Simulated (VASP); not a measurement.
# Band-edge properties of AgI (Fm-3m), part 3 of 3

The runs below take AgI at its given cell and follow the band edges through several levels. The start is a computed cell from the Materials Project.

VASP 6.6.1, plane waves and PAW; the level of theory is named at each step.

So far, least gap on mesh and path (eV): step 3 (bands on a dense mesh) 0.539; step 8 (k-mesh 8×8×8, points per path segment 16) 0.539; step 10 (k-mesh 8×8×8, points per path segment 16, strain hydrostatic …) 0.501; step 14 (k-mesh 8×8×8, points per path segment 16, strain along x -0.5 %) 0.503; step 16 (k-mesh 8×8×8, points per path segment 16, strain along x 0.5 %) 0.533.

## (17) Deformation of the gap

This step: gap under strain, LDA; plane waves and PAW (VASP 6.6.1).

The slopes are differences of the gaps above.

Derived from the runs above.

Linear strain along the axis, or along all three, without spin-orbit coupling; gaps are the least on mesh and path; a direction without two finished runs is left out; the two slopes differ by curvature, or where strain splits an edge or moves it to another point. Gap under strain:

| strain | gap at -0.5 % (eV) | gap unstrained (eV) | gap at +0.5 % (eV) | slope under compression (eV per unit strain) | slope under tension (eV per unit strain) |
| --- | --- | --- | --- | --- | --- |
| hydrostatic | 0.5011 | 0.5389 | 0.5758 | 7.56 | 7.38 |
| along x | 0.5034 | 0.5389 | 0.5329 | 7.1 | -1.2 |

## (18) Orbitals for bands with HSE06

This step: PBE; plane waves and PAW (Ag, I) (VASP 6.6.1).

The hybrid starts from PBE orbitals, which saves many expensive cycles.

INCAR reads:

```
SYSTEM = AgI
PREC = Accurate
ENCUT = 400
EDIFF = 1E-05
NELM = 100
ISMEAR = 0
SIGMA = 0.02
LREAL = .FALSE.
ALGO = Normal
GGA = PE
NBANDS = 15
LASPH = .TRUE.
LORBIT = 11
LWAVE = .TRUE.
LCHARG = .FALSE.
KPAR = 4
```

POSCAR reads:

```
AgI
1.0
    0.0000000000      3.0845000000      3.0845000000
    3.0845000000      0.0000000000      3.0845000000
    3.0845000000      3.0845000000      0.0000000000
Ag I
1 1
Direct
    0.0000000000      0.0000000000      0.0000000000
    0.5000000000      0.5000000000      0.5000000000
```

KPOINTS reads:

```
Automatic mesh
0
Gamma
4 4 4
0 0 0
```

PAW data sets: Ag and I (LDA family, release 64).

The run is started by

```sh
$ mpirun -np 4 vasp_std
```

Wall time 2 s (4 MPI ranks of Intel Xeon 6975P-C (Granite Rapids), shared host); peak memory 0.56 GiB; 5.7 s of CPU time.

The PAW data sets were made with LDA, a small mismatch for this functional.

A gap read on the k-mesh alone can miss the band edges.

Numbers from this step:

* SCF cycles: 10
* bands: 15
* irreducible k-points: 8
* symmetry operations: 48
* free energy (TOTEN): -4.548 eV
* Fermi energy: 4.707 eV
* pressure: -0.09554 GPa
* valence top at k: 0.5, 0, 0
* gap on the k-mesh: 0.7406 eV
* least direct gap on the k-mesh: 2.242 eV

At this level the gap is 0.74 eV on the k-mesh of the self-consistent run, which can miss the band edges.

## (19) Bands with HSE06

This step: HSE06; plane waves and PAW (Ag, I) (VASP 6.6.1).

A quarter of screened exact exchange corrects much of the semilocal gap error; its cost forces a coarser mesh.

INCAR reads:

```
SYSTEM = AgI
PREC = Accurate
ENCUT = 400
EDIFF = 1E-06
NELM = 100
ISMEAR = 0
SIGMA = 0.02
LREAL = .FALSE.
ALGO = Normal
LHFCALC = .TRUE.
AEXX = 0.25
GGA = PE
HFSCREEN = 0.2
LASPH = .TRUE.
NBANDS = 15
PRECFOCK = Fast
LORBIT = 11
LWAVE = .FALSE.
LCHARG = .FALSE.
KPAR = 4
ISIF = 2
```

POSCAR is that of step 18.

KPOINTS is that of step 18.

KPOINTS_OPT reads:

```
Line mode
8
Line-mode
Reciprocal
  0.00000000   0.00000000   0.00000000 GAMMA
  0.50000000   0.00000000   0.50000000 X

  0.50000000   0.00000000   0.50000000 X
  0.50000000   0.25000000   0.75000000 W

  0.50000000   0.25000000   0.75000000 W
  0.37500000   0.37500000   0.75000000 K

  0.37500000   0.37500000   0.75000000 K
  0.00000000   0.00000000   0.00000000 GAMMA

  0.00000000   0.00000000   0.00000000 GAMMA
  0.50000000   0.50000000   0.50000000 L

  0.50000000   0.50000000   0.50000000 L
  0.62500000   0.25000000   0.62500000 U

  0.62500000   0.25000000   0.62500000 U
  0.50000000   0.25000000   0.75000000 W

  0.50000000   0.25000000   0.75000000 W
  0.50000000   0.50000000   0.50000000 L

  0.50000000   0.50000000   0.50000000 L
  0.37500000   0.37500000   0.75000000 K

  0.62500000   0.25000000   0.62500000 U
  0.50000000   0.00000000   0.50000000 X
```

The WAVECAR or CHGCAR of an earlier step is read.

The run is started by

```sh
$ mpirun -np 4 vasp_std
```

Elapsed: 1.7 min, on 4 MPI ranks; peak memory 1 GiB; 6.8 min of CPU time.

The k-mesh is coarse for exact exchange; levels may shift by about 0.1 eV on a finer one.

This step gave:

| Item | Value |
| --- | --- |
| SCF cycles | 9 |
| free energy (TOTEN) | -5.569 eV |
| Fermi energy | 3.992 eV |
| pressure | -0.3204 GPa |
| least gap on mesh and path | 1.921 eV |
| least direct gap on mesh and path | 3.351 eV |
| valence top at k | 0.5, 0.5, 0.5 |

The electronic bands at the labelled points (eV, zero at the valence-band top; v1 is the highest filled band, c1 the lowest empty one):

| point | v4 | v3 | v2 | v1 | c1 | c2 | c3 | c4 |
| --- | --- | --- | --- | --- | --- | --- | --- | --- |
| Γ | -3.76 | -1.18 | -1.18 | -1.18 | 2.17 | 9.34 | 9.34 | 9.34 |
| 0.57 of the way | -3.71 | -2.03 | -1.73 | -1.73 | 3.60 | 7.19 | 7.75 | 9.71 |
| X | -3.50 | -3.33 | -2.30 | -2.30 | 1.92 | 6.64 | 10.60 | 11.38 |
| 0.43 of the way | -3.40 | -3.29 | -2.39 | -2.09 | 2.62 | 6.93 | 9.71 | 9.91 |
| W | -3.43 | -2.78 | -2.78 | -1.92 | 4.27 | 7.26 | 8.16 | 8.16 |
| 0.43 of the way | -3.49 | -2.92 | -2.63 | -1.69 | 3.88 | 7.30 | 8.16 | 8.77 |
| K | -3.53 | -2.98 | -2.61 | -1.29 | 3.31 | 7.19 | 9.23 | 9.23 |
| 0.57 of the way | -3.65 | -2.42 | -1.54 | -0.23 | 4.63 | 7.00 | 7.66 | 7.77 |
| Γ | -3.76 | -1.18 | -1.18 | -1.18 | 2.17 | 9.34 | 9.34 | 9.34 |
| 0.43 of the way | -3.69 | -2.54 | -0.68 | -0.68 | 3.91 | 7.55 | 8.25 | 8.25 |
| L | -3.57 | -3.05 | 0.00 | 0.00 | 4.48 | 6.61 | 6.61 | 7.44 |
| 0.57 of the way | -3.56 | -3.03 | -1.49 | -0.59 | 4.43 | 6.35 | 7.77 | 8.73 |
| U | -3.53 | -2.98 | -2.61 | -1.29 | 3.31 | 7.19 | 9.23 | 9.23 |
| 0.43 of the way | -3.52 | -2.95 | -2.62 | -1.55 | 3.67 | 7.26 | 8.44 | 8.96 |
| W | -3.43 | -2.78 | -2.78 | -1.92 | 4.27 | 7.26 | 8.16 | 8.16 |
| 0.57 of the way | -3.56 | -3.04 | -1.16 | -0.54 | 5.03 | 5.59 | 7.62 | 8.68 |
| L | -3.57 | -3.05 | 0.00 | 0.00 | 4.48 | 6.61 | 6.61 | 7.44 |
| 0.57 of the way | -3.56 | -3.03 | -1.49 | -0.59 | 4.43 | 6.35 | 7.77 | 8.73 |
| K | -3.53 | -2.98 | -2.61 | -1.29 | 3.31 | 7.19 | 9.23 | 9.23 |
| jump to U | -3.53 | -2.98 | -2.61 | -1.29 | 3.31 | 7.19 | 9.23 | 9.23 |
| 0.57 of the way | -3.42 | -3.37 | -2.42 | -2.05 | 2.26 | 6.78 | 10.25 | 10.76 |
| X | -3.50 | -3.33 | -2.30 | -2.30 | 1.92 | 6.64 | 10.60 | 11.38 |

Of the projections kept (Ag, I), the largest for each band there; the rest of the weight can lie on other orbitals:

| point | v4 | v3 | v2 | v1 | c1 | c2 | c3 | c4 |
| --- | --- | --- | --- | --- | --- | --- | --- | --- |
| Γ | Ag 1.00 | I 0.97 | I 0.97 | I 0.97 | Ag 0.65 | I 0.65 | I 0.65 | I 0.65 |
| X | Ag 1.00 | Ag 0.97 | I 0.92 | I 0.92 | Ag 0.87 | Ag 0.53 | I 0.79 | Ag 0.60 |
| W | Ag 0.97 | Ag 0.54 | Ag 0.54 | Ag 0.61 | Ag 0.62 | Ag 0.68 | I 0.78 | I 0.78 |
| K | Ag 1.00 | Ag 0.70 | Ag 0.68 | I 0.63 | Ag 0.75 | I 0.65 | Ag 0.55 | I 0.83 |
| Γ | Ag 1.00 | I 0.97 | I 0.97 | I 0.97 | Ag 0.65 | I 0.65 | I 0.65 | I 0.65 |
| L | Ag 1.00 | Ag 0.89 | I 0.64 | I 0.64 | I 0.52 | Ag 0.64 | Ag 0.64 | Ag 0.65 |

At this level the gap is 1.92 eV.

## (20) Results

| Quantity | Value |
| --- | --- |
| gap, LDA | 0.539 eV |
| gap with spin-orbit coupling | 0.288 eV |
| gap, HSE06 without spin-orbit coupling | 1.92 eV |
| electron masses, over the table's valid entries, with spin-orbit coupling | 0.22 to 0.42 electron masses |
| hole masses, over the table's valid entries, with spin-orbit coupling | 0.38 to 0.38 electron masses |
| mean electronic dielectric constant | 7.81 |

In words: In this Fm-3m structure the LDA gap is 0.54 eV and indirect; the smallest direct gap is 2.02 eV. Spin-orbit coupling changes the gap by -250 meV on the same mesh. HSE06, on a coarser mesh, gives 1.92 eV, 1.38 eV more. The masses of the two step lengths differ by up to 2 %, so the edges with valid masses are near parabolic there; other directions were not tested. The strain series leaves spin-orbit coupling out, which changes how the degenerate or nearly degenerate top splits under uniaxial strain, so those slopes would differ with it. An edge lies off the Cartesian axes of reciprocal space, where x, y and z need not be principal axes, so masses along them can mix longitudinal and transverse values. Stretching all axes by 0.5 % moves the gap by +37 meV. Where a small direct gap sets a mass, a semilocal functional that makes the gap too small makes the mass too light; phonons, excitons and temperature are left out.

[Lines on the potential files, build, host, timing and source positions are cut from VASP's logs without a mark.]

[Logs are printed without paths, hosts, clocks, repeated set-up lines and the standing remarks that a program may print on its own settings, such as how far it seeks lower states.]

[Hosts, paths, dates, database ids (printed as entryN), source tags and the programs' standing remarks are cut or masked in the printed files.]

[In band tables of VASP the shares of atoms and orbitals are scaled to a sum of 1 inside the atoms' spheres.]

[Gaps and slopes under strain along one axis are those of the sampled path and mesh points; where strain splits equal valleys, another of them can be the edge.]
